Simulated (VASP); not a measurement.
# CaMg (Pmma) in VASP: single point with PBEsol

Aim: the single point of CaMg with PBEsol.

Program: VASP 6.6.1. These are calculated values, not measurements. Logs are shortened: lines on timing, memory, paths and dates and some standing lists are left out, and cuts for length are marked.

## Step 1: The cell of the first run

The typed cell holds 4 atoms: a = 5.564 Å, b = 3.908 Å, c = 5.563 Å, α = 90.00°, β = 90.00°, γ = 90.00°.

## Step 2: Single point, PBEsol

Contents of INCAR:

```
PREC = Accurate
ENCUT = 520
EDIFF = 1E-7
ISMEAR = 0
SIGMA = 0.1
LREAL = F
LASPH = T
NELM = 60
ALGO = Fast
ISIF = 2
LWAVE = F
LCHARG = F
GGA = PS
NBANDS = 20
```

Contents of KPOINTS:

```
Automatic mesh
0
Gamma
  8 12 8
```

Contents of POSCAR:

```
CaMg
1.0
    5.5636158291      0.0000000000      0.0000000000
    0.0000000000      3.9078275494      0.0000000000
    0.0000000000      0.0000000000      5.5633095167
Ca Mg
2 2
Direct
    0.7500000000      0.5000000000      0.7501889450
    0.2500000000      0.5000000000      0.2498110550
    0.7500000000      0.0000000000      0.2502362284
    0.2500000000      0.0000000000      0.7497637716
```

Potentials or basis: VASP PAW PBE potentials, release 64 (Ca_sv, Mg).

Run with:

```bash
$ cat potpaw_PBE.64/Ca_sv/POTCAR potpaw_PBE.64/Mg/POTCAR > POTCAR
$ mpirun -np 1 vasp_std > vasp.out
```

OUTCAR:

```text
PREC = Accurate
   ENCUT = 520
   EDIFF = 1E-7
   ISMEAR = 0
   LREAL = F
   LASPH = T
   NELM = 60
   ISIF = 2
   GGA = PS

 ion  position               nearest neighbor table
   1  0.750  0.500  0.750-   3 3.40   3 3.40   4 3.40   4 3.40   4 3.40   4 3.40   3 3.40   3 3.40

   2  0.250  0.500  0.250-   4 3.40   4 3.40   3 3.40   3 3.40   3 3.40   3 3.40   4 3.40   4 3.40

   3  0.750  0.000  0.250-   1 3.40   1 3.40   2 3.40   2 3.40   2 3.40   2 3.40   1 3.40   1 3.40

   4  0.250  0.000  0.750-   2 3.40   2 3.40   1 3.40   1 3.40   1 3.40   1 3.40   2 3.40   2 3.40

  LATTYP: Found a simple orthorhombic cell.
 ALAT       =     3.9078275494
 B/A-ratio  =     1.4236322986
 C/A-ratio  =     1.4237106829

  Lattice vectors:

 A1 = (   0.0000000000,   3.9078275494,   0.0000000000)
 A2 = (   0.0000000000,   0.0000000000,   5.5633095167)
 A3 = (   5.5636158291,   0.0000000000,   0.0000000000)

Analysis of symmetry for initial positions (statically):
=====================================================================
 Subroutine PRICEL returns:
 Original cell was already a primitive cell.

 Routine SETGRP: Setting up the symmetry group for a
 simple orthorhombic supercell.

 Subroutine GETGRP returns: Found  8 space group operations
 (whereof  4 operations were pure point group operations)
 out of a pool of  8 trial point group operations.

The static configuration has the point symmetry C_2h.
 The point group associated with its full space group is D_2h.

Analysis of symmetry for dynamics (positions and initial velocities):
=====================================================================
 Subroutine PRICEL returns:
 Original cell was already a primitive cell.

 Routine SETGRP: Setting up the symmetry group for a
 simple orthorhombic supercell.

 Subroutine GETGRP returns: Found  8 space group operations
 (whereof  4 operations were pure point group operations)
 out of a pool of  8 trial point group operations.

The dynamic configuration has the point symmetry C_2h.
 The point group associated with its full space group is D_2h.

 Subroutine INISYM returns: Found  8 space group operations
 (whereof  4 operations are pure point group operations),
 and found     1 'primitive' translations

----------------------------------------------------------------------------------------

                                     Primitive cell

  volume of cell :     120.9555

  direct lattice vectors                    reciprocal lattice vectors
     5.563615829  0.000000000  0.000000000     0.179739225  0.000000000  0.000000000
     0.000000000  3.907827549  0.000000000     0.000000000  0.255896655  0.000000000
     0.000000000  0.000000000  5.563309517     0.000000000  0.000000000  0.179749122

  length of vectors
     5.563615829  3.907827549  5.563309517     0.179739225  0.255896655  0.179749122

  position of ions in fractional coordinates (direct lattice)
     0.750000000  0.500000000  0.750188945
     0.250000000  0.500000000  0.249811055
     0.750000000  0.000000000  0.250236228
     0.250000000  0.000000000  0.749763772

  ion indices of the primitive-cell ions
   primitive index   ion index
                 1           1
                 2           2
                 3           3
                 4           4

----------------------------------------------------------------------------------------

 KPOINTS: Automatic mesh

Automatic generation of k-mesh.
 Grid dimensions read from file:
 generate k-points for:    8   12    8

 Generating k-lattice:

  Cartesian coordinates                     Fractional coordinates (reciprocal lattice)
     0.022467403  0.000000000  0.000000000     0.125000000  0.000000000  0.000000000
     0.000000000  0.021324721  0.000000000     0.000000000  0.083333333  0.000000000
     0.000000000  0.000000000  0.022468640     0.000000000  0.000000000  0.125000000

  Length of vectors
     0.022467403  0.021324721  0.022468640

  Shift w.r.t. Gamma in fractional coordinates (k-lattice)
     0.000000000  0.000000000  0.000000000

 Subroutine IBZKPT returns following result:
 ===========================================

 Found    175 irreducible k-points:

 Following reciprocal coordinates:
            Coordinates               Weight
  0.000000  0.000000  0.000000      1.000000
  0.125000  0.000000  0.000000      2.000000
  0.250000  0.000000  0.000000      2.000000
  0.375000  0.000000  0.000000      2.000000
  0.500000  0.000000  0.000000      1.000000
  0.000000  0.083333  0.000000      2.000000
[... 16 lines left out ...]
  0.250000  0.333333  0.000000      4.000000
  0.375000  0.333333  0.000000      4.000000
 [... further k-points ...]
   k-points           NKPTS =    175   k-points in BZ     NKDIM =    175   number of bands    NBANDS=     20
   number of dos      NEDOS =    301   number of ions     NIONS =      4
   total plane-waves  NPLWV =  52920
   dimension x,y,z NGX =    42 NGY =   30 NGZ =   42
   dimension x,y,z NGXF=    84 NGYF=   60 NGZF=   84
   ions per type =               2   2
   NGX,Y,Z   is equivalent  to a cutoff of  12.55, 12.76, 12.55 a.u.
   NGXF,Y,Z  is equivalent  to a cutoff of  25.10, 25.53, 25.10 a.u.
 SYSTEM =  unknown system
   PREC   = accura    normal or accurate (medium, high low for compatibility)
   ISTART =      0    job   : 0-new  1-cont  2-samecut
   ICHARG =      2    charge: 1-file 2-atom 10-const
   ISPIN  =      1    spin polarized calculation?
   LNONCOLLINEAR =      F non collinear calculations
   LSORBIT =      F    spin-orbit coupling
   LASPH  =      T    aspherical Exc in radial PAW
   ENCUT  =  520.0 eV  38.22 Ry    6.18 a.u.  10.34  7.27 10.34*2*pi/ulx,y,z
   NELM   =     60;   NELMIN=  2; NELMDL= -5     # of ELM steps
   EDIFF  = 0.1E-06   stopping-criterion for ELM
   LREAL  =      F    real-space projection
   EDIFFG = 0.1E-05   stopping-criterion for IOM
   NSW    =      0    number of steps for IOM
   IBRION =     -1    ionic relax: 0-MD 1-quasi-New 2-CG
   NFREE  =      0    steps in history (QN), initial steepest desc. (CG)
   ISIF   =      2    stress and relaxation
   ISYM   =      2    0-nonsym 1-usesym 2-fastsym
   POTIM  = 0.5000    time-step for ionic-motion
   TEBEG  =    0.0;   TEEND  =   0.0 temperature during run
   PSTRESS=    0.0 pullay stress
   NELECT =      24.0000    total number of electrons
   NUPDOWN=      -1.0000    fix difference up-down
   EMIN   =  10.00;   EMAX   =-10.00  energy-range for DOS
   EFERMI =   0.00;   METHOD = LEGACY
   ISMEAR =     0;   SIGMA  =   0.10  broadening in eV -4-tet -1-fermi 0-gaus
   EFERMI_NEDOS =   21; number of points for ismear=-14 and -15
   IALGO  =     68    algorithm
   IMIX   =      4    mixing-type and parameters
     AMIX     =   0.40;   BMIX     =  1.00
     AMIX_MAG =   1.60;   BMIX_MAG =  1.00
  volume/ion in A,a.u.               =      30.24       204.06
  Fermi-wavevector in a.u.,A,eV,Ry     =   0.954853  1.804411 12.405042  0.911745
  Thomas-Fermi vector in A             =   2.083638
   LORBIT       =      0    0 simple, 1 ext, 2 COOP (PROOUT), +10 PAW based schemes
   GGA     = PS    functional components
   LHFCALC =     F    Hartree Fock is set to
   AEXX    =    0.0000 exact exchange contribution
   IVDW    =     0    specifies the selected vdW correction
   LEPSILON=     F    determine dielectric tensor
   LRPA    =     F    only Hartree local field effects (RPA)
 non-spin polarized calculation
 RMM-DIIS sequential band-by-band and
 Gauss-broadening in eV      SIGMA  =   0.10
  energy-cutoff  :      520.00
  volume of cell :      120.96
 maximum number of plane-waves:      3294
 NGX is ok and might be reduce to    42
   NGX = 21   NGY = 15   NGZ = 21

 number of electron      23.9999996 magnetization

 Free energy of the ion-electron system (eV)
  ---------------------------------------------------
  ext. energy  EPLUGINS =         0.00000000
  ---------------------------------------------------
  free energy    TOTEN  =        -8.07234042 eV

  energy without entropy =       -8.05564898  energy(sigma->0) =       -8.06399470

 E-fermi :   2.2299     XC(G=0):  -8.3346

 val. band max:        2.2281795024   @ k =   0.0000   0.3333   0.2500
 cond. band min:       2.2340356536   @ k =   0.1250   0.4167   0.3750
 fundamental gap:      0.0058561512
 Fermi energy:         2.2299449623

 k-point     1 :       0.0000    0.0000    0.0000
  band No.  band energies     occupation
      1     -38.9984      2.00000
      2     -38.9893      2.00000
      3     -20.1261      2.00000
      4     -20.1261      2.00000
      5     -20.0578      2.00000
      6     -20.0578      2.00000
[... 12 lines left out ...]
     19       6.1668      0.00000
     20       6.2069      0.00000

 k-point     2 :       0.1250    0.0000    0.0000
  band No.  band energies     occupation
      1     -38.9980      2.00000
      2     -38.9896      2.00000
      3     -20.1238      2.00000
      4     -20.1235      2.00000
      5     -20.0607      2.00000
      6     -20.0604      2.00000
[... 12 lines left out ...]
     19       5.8296      0.00000
     20       6.1359      0.00000

 k-point     3 :       0.2500    0.0000    0.0000
  band No.  band energies     occupation
      1     -38.9970      2.00000
      2     -38.9906      2.00000
      3     -20.1171      2.00000
      4     -20.1161      2.00000
      5     -20.0688      2.00000
      6     -20.0678      2.00000
[... 12 lines left out ...]
     19       5.4901      0.00000
     20       6.0011      0.00000

 k-point     4 :       0.3750    0.0000    0.0000
  band No.  band energies     occupation
      1     -38.9955      2.00000
      2     -38.9920      2.00000
      3     -20.1068      2.00000
      4     -20.1050      2.00000
      5     -20.0806      2.00000
      6     -20.0789      2.00000
[... 429 lines left out ...]
 k-point    23 :       0.2500    0.3333    0.0000
  band No.  band energies     occupation
      1     -38.9933      2.00000
      2     -38.9869      2.00000
      3     -20.1172      2.00000
      4     -20.1099      2.00000
      5     -20.1090      2.00000
      6     -20.1043      2.00000
[... 12 lines left out ...]
     19       4.8283      0.00000
     20       5.6969      0.00000

 k-point    24 :       0.3750    0.3333    0.0000
  band No.  band energies     occupation
      1     -38.9918      2.00000
      2     -38.9884      2.00000
      3     -20.1142      2.00000
      4     -20.1074      2.00000
      5     -20.0995      2.00000
      6     -20.0983      2.00000
[... 12 lines left out ...]
     19       4.7444      0.00000
     20       5.2160      0.00000

 [... further k-points ...]
[... 5 lines left out ...]
  --------------------------------------------------------------------------------------
  -------------------------------------------------------------------------------------
  Total        0.0112829      0.0103623      0.0136861      0.0000000      0.0000000     -0.0000000
  in kB        0.1494530      0.1372595      0.1812860      0.0000000      0.0000000     -0.0000000
  external PRESSURE =       0.1559995 kB  Pullay stress =       0.0000000 kB

 VOLUME and BASIS-vectors are now :
 -----------------------------------------------------------------------------
  energy-cutoff  :      520.00
  volume of cell :      120.96
      direct lattice vectors                 reciprocal lattice vectors
     5.563615829  0.000000000  0.000000000     0.179739225  0.000000000  0.000000000
     0.000000000  3.907827549  0.000000000     0.000000000  0.255896655  0.000000000
     0.000000000  0.000000000  5.563309517     0.000000000  0.000000000  0.179749122

 POSITION                                       TOTAL-FORCE (eV/Angst)
 -----------------------------------------------------------------------------------
      4.17271      1.95391      4.17353         0.000000      0.000000     -0.000801
      1.39090      1.95391      1.38978         0.000000      0.000000      0.000801
      4.17271      0.00000      1.39214        -0.000000      0.000000     -0.000063
      1.39090      0.00000      4.17117         0.000000      0.000000      0.000063
 -----------------------------------------------------------------------------------
    total drift:                                0.000000      0.000000     -0.000000

  FREE ENERGIE OF THE ION-ELECTRON SYSTEM (eV)
  ---------------------------------------------------
  free  energy   TOTEN  =        -8.0723404170 eV

  energy  without entropy=       -8.0556489782  energy(sigma->0) =       -8.06399470
```

It took 18 min on 1 thread of Intel Xeon 8259CL, shared host; peak memory 0.53 GiB.

What came out:

* Free energy: -8.0723 eV
* Pressure: 0.0 GPa
* Band gap on the k mesh: zero (bands 12 and 13 overlap by 0.73 eV)

Levels at points of the mesh, in eV from the Fermi level:
| k point | band 9 | band 10 | band 11 | band 12 | band 13 | band 14 | band 15 | band 16 |
| --- | --- | --- | --- | --- | --- | --- | --- | --- |
| (0.00, 0.00, 0.00) | -5.20 | -1.88 | -0.30 | -0.30 | 0.32 | 1.01 | 1.02 | 2.95 |
| (0.50, 0.00, 0.00) | -3.93 | -3.93 | 0.22 | 0.22 | 0.23 | 0.23 | 2.21 | 2.21 |
| (0.00, 0.50, 0.00) | -2.90 | -2.44 | -0.31 | -0.31 | -0.31 | 1.55 | 1.80 | 2.33 |
| (0.50, 0.50, 0.00) | -2.10 | -2.10 | -1.20 | -1.20 | 0.65 | 0.65 | 2.08 | 2.08 |
| (0.00, 0.00, 0.50) | -3.93 | -3.93 | 0.22 | 0.22 | 0.23 | 0.23 | 2.21 | 2.21 |
| (0.50, 0.00, 0.50) | -2.94 | -2.94 | -2.47 | -2.47 | 1.79 | 1.79 | 2.33 | 2.33 |
| (0.00, 0.50, 0.50) | -2.10 | -2.10 | -1.20 | -1.19 | 0.65 | 0.65 | 2.08 | 2.08 |
| (0.50, 0.50, 0.50) | -1.85 | -1.85 | -0.29 | -0.29 | -0.27 | -0.27 | 0.34 | 0.34 |

Caveat: the PAW data sets were made with another functional, which shifts forces and pressure a little.
